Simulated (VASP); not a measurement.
# CSO (Cm) in VASP: electric field gradients with r2SCAN

Aim: the electric field gradients of CSO with r2SCAN.

Program: VASP 6.6.1. These are calculated values, not measurements. Logs are shortened: lines on timing, memory, paths and dates and some standing lists are left out, and cuts for length are marked.

### Step 1. The cell of the first run

It takes space group Cm (No. 8, monoclinic). The conventional cell has a = 5.201 Å, b = 7.256 Å, c = 4.245 Å, α = 90.00°, β = 102.67°, γ = 90.00°. Within 1.6 Å of C (site symmetry m) lie 1 O at 1.18 Å and 1 S at 1.56 Å. S (site symmetry m) has 1 C at 1.56 Å within 2.1 Å. Within 1.6 Å of O (site symmetry m) lie 1 C at 1.18 Å.

### Step 2. Electric field gradients, r2SCAN

File POSCAR:

```
CSO
1.0
    2.6007160000     -3.6278610000      0.0000000000
    2.6007160000      3.6278610000      0.0000000000
   -0.9309900000      0.0000000000      4.1416230000
C S O
1 1 1
Direct
    0.5803870000      0.5803870000      0.2483450000
    0.3116820000      0.3116820000      0.9985050000
    0.7837420000      0.7837420000      0.4364290000
```

File INCAR.step1:

```
SYSTEM = CSO
PREC = Accurate
ENCUT = 910
ISMEAR = -1
SIGMA = 0.03
LREAL = .False.
LASPH = .True.
NELM = 120
NBANDS = 15
GGA = PE
ALGO = Normal
EDIFF = 1E-5
LWAVE = .True.
LCHARG = .False.
GGA_COMPAT = .False.
```

File INCAR.step2:

```
SYSTEM = CSO
PREC = Accurate
ENCUT = 910
EDIFF = 1E-8
ISMEAR = -1
SIGMA = 0.03
LREAL = .False.
LASPH = .True.
NELM = 120
ALGO = Normal
ISIF = 2
LWAVE = .False.
LCHARG = .False.
METAGGA = R2SCAN
LMIXTAU = .True.
LEFG = .True.
NBANDS = 15
ISTART = 1
GGA_COMPAT = .False.
```

File KPOINTS:

```
regular mesh
0
Gamma
  7 7 7
  0 0 0
```

Potentials or basis: VASP PAW PBE potentials, release 64 (C_h, S, O_h).

On the command line:

```console
> cat potpaw_PBE.64/C_h/POTCAR potpaw_PBE.64/S/POTCAR potpaw_PBE.64/O_h/POTCAR > POTCAR
> cp INCAR.step1 INCAR
> mpirun -np 1 vasp_std > vasp.out
> cp INCAR.step2 INCAR
> mpirun -np 1 vasp_std > vasp.out
```

OUTCAR:

```text
SYSTEM = CSO
   PREC = Accurate
   ENCUT = 910
   EDIFF = 1E-8
   ISMEAR = -1
   LREAL = .False.
   LASPH = .True.
   NELM = 120
   ISIF = 2
   METAGGA = R2SCAN
   ISTART = 1

 ion  position               nearest neighbor table
   1  0.580  0.580  0.248-   3 1.18   2 1.56
   2  0.312  0.312  0.999-   1 1.56
   3  0.784  0.784  0.436-   1 1.18

  LATTYP: Found a base centered monoclinic cell.
 ALAT       =     5.2014320000
 B/A-ratio  =     1.3949470069
 C/A-ratio  =     0.8161159368
 COS(beta)  =    -0.2193159575

  Lattice vectors:

 A1 = (   2.6007160000,  -3.6278610000,   0.0000000000)
 A2 = (   2.6007160000,   3.6278610000,   0.0000000000)
 A3 = (  -0.9309900000,   0.0000000000,   4.1416230000)

Analysis of symmetry for initial positions (statically):
=====================================================================
 Subroutine PRICEL returns:
 Original cell was already a primitive cell.

 Routine SETGRP: Setting up the symmetry group for a
 base centered monoclinic supercell.

 Subroutine GETGRP returns: Found  2 space group operations
 (whereof  2 operations were pure point group operations)
 out of a pool of  4 trial point group operations.

The static configuration has the point symmetry C_1h.

Analysis of symmetry for dynamics (positions and initial velocities):
=====================================================================
 Subroutine PRICEL returns:
 Original cell was already a primitive cell.

 Routine SETGRP: Setting up the symmetry group for a
 base centered monoclinic supercell.

 Subroutine GETGRP returns: Found  2 space group operations
 (whereof  2 operations were pure point group operations)
 out of a pool of  4 trial point group operations.

The dynamic configuration has the point symmetry C_1h.

 Subroutine INISYM returns: Found  2 space group operations
 (whereof  2 operations are pure point group operations),
 and found     1 'primitive' translations

----------------------------------------------------------------------------------------

                                     Primitive cell

  volume of cell :      78.1527

  direct lattice vectors                    reciprocal lattice vectors
[... 144 lines left out ...]
 k-point     1 :       0.0000    0.0000    0.0000
  band No.  band energies     occupation
      1     -25.1912      2.00000
      2     -16.9163      2.00000
      3      -9.8066      2.00000
      4      -7.2271      2.00000
      5      -7.1550      2.00000
      6      -7.1250      2.00000
      7      -3.1118      2.00000
      8      -3.0038      2.00000
      9       2.4592      0.00000
     10       2.4774      0.00000
     11       3.2937      0.00000
     12       6.1071      0.00000
     13       9.1005      0.00000
     14       9.7396      0.00000
[... 401 lines left out ...]
      2     -16.9316      2.00000
      3      -9.3644      2.00000
      4      -7.7212      2.00000
      5      -7.2775      2.00000
      6      -7.2745      2.00000
      7      -3.1287      2.00000
      8      -3.0819      2.00000
      9       2.7922      0.00000
     10       2.8625      0.00000
     11       4.3755      0.00000
     12       6.3025      0.00000
     13       8.0595      0.00000
     14       8.5061      0.00000
     15      10.6784      0.00000

 [... further k-points ...]

------------------------ aborting loop because EDIFF is reached ----------------------------------------

  FORCE on cell =-STRESS in cart. coord.  units (eV):
  Direction    XX          YY          ZZ          XY          YZ          ZX
  --------------------------------------------------------------------------------------
  -------------------------------------------------------------------------------------
  Total       -1.5437608     -0.2779419     -1.3092371      0.0000000      0.0000000     -1.3073116
  in kB      -31.6480136     -5.6979742    -26.8401380      0.0000000      0.0000000    -26.8006653
  external PRESSURE =     -21.3953753 kB  Pullay stress =       0.0000000 kB

 VOLUME and BASIS-vectors are now :
 -----------------------------------------------------------------------------
  energy-cutoff  :      910.00
  volume of cell :       78.15
      direct lattice vectors                 reciprocal lattice vectors
     2.600716000 -3.627861000  0.000000000     0.192254748 -0.137822259  0.043216693
     2.600716000  3.627861000  0.000000000     0.192254748  0.137822259  0.043216693
    -0.930990000  0.000000000  4.141623000     0.000000000  0.000000000  0.241451238

 POSITION                                       TOTAL-FORCE (eV/Angst)
 -----------------------------------------------------------------------------------
      2.78764      0.00000      1.02855         0.977212      0.000000      0.841172
      0.69159      0.00000      4.13543         0.321984      0.000000      0.281300
      3.67027      0.00000      1.80752        -1.299196      0.000000     -1.122472
 -----------------------------------------------------------------------------------
    total drift:                               -0.000163      0.000000      0.000938

  FREE ENERGIE OF THE ION-ELECTRON SYSTEM (eV)
  ---------------------------------------------------
  free  energy   TOTEN  =       -25.6391062666 eV

  energy  without entropy=      -25.6391062666  energy(sigma->0) =      -25.63910627

 Electric field gradients (V/A^2)
---------------------------------------------------------------------
 ion       V_xx      V_yy      V_zz      V_xy      V_xz      V_yz
---------------------------------------------------------------------
   1     -18.660    27.463    -8.802    -0.000   -40.378     0.000
   2      51.341   -76.674    25.334    -0.000   115.835     0.000
   3      12.893   -18.774     5.880     0.000    29.049     0.000
---------------------------------------------------------------------

 Electric field gradients after diagonalization (V/A^2)
 (convention: |V_zz| > |V_xx| > |V_yy|)
----------------------------------------------------------------------
 ion       V_xx      V_yy      V_zz     asymmetry (V_yy - V_xx)/ V_zz
----------------------------------------------------------------------
   1      27.463    26.946   -54.409       0.009
   2     -78.226   -76.674   154.900       0.010
   3     -19.873   -18.774    38.647       0.028
----------------------------------------------------------------------

           NMR quadrupolar parameters

 Cq : quadrupolar parameter    Cq=e*Q*V_zz/h
 eta: asymmetry parameters     (V_yy - V_xx)/ V_zz
 Q  : nuclear electric quadrupole moment in mb (millibarn)
----------------------------------------------------------------------
 ion       Cq(MHz)       eta       Q (mb)
----------------------------------------------------------------------
   1      -0.132       0.009       1.000
   2       0.375       0.010       1.000
   3       0.093       0.028       1.000
----------------------------------------------------------------------
```

Run time: 8.6 min. Hardware: 1 thread of Intel Xeon 6975P-C (Granite Rapids), shared host; peak memory 0.52 GiB.

What came out:

- Free energy: -25.6391 eV
- Pressure: -2.1 GPa
- Largest force: 1.717 eV/Å
- Band gap on the k mesh: 5.37 eV (least direct gap 5.46 eV)
- Largest electric field gradient by atom: C -54.4; S +154.9; O +38.6 V/Å²

Forces in eV/Å, atoms in the order of the input:
```
C    0.977  0.000  0.841
S    0.322  0.000  0.281
O   -1.299  0.000 -1.122
```

Electric field gradients, principal values (V/Å²):
| atom | least | middle | greatest (by size) |
| --- | --- | --- | --- |
| 1 C | 26.946 | 27.463 | -54.409 |
| 2 S | -76.674 | -78.226 | 154.900 |
| 3 O | -18.774 | -19.873 | 38.647 |

Caveat: the cutoff is under 1.25 times the usual one of these potentials, so pressure, stress and relaxed cells hold a basis-set (Pulay) error; without QUAD_EFG the Cq values of the log hold for a quadrupole moment of 1 mb, not for the nuclei; the PAW data sets were made with another functional, which shifts forces and pressure a little; an odd mesh through Γ misses points on the zone boundary, where band edges can lie.
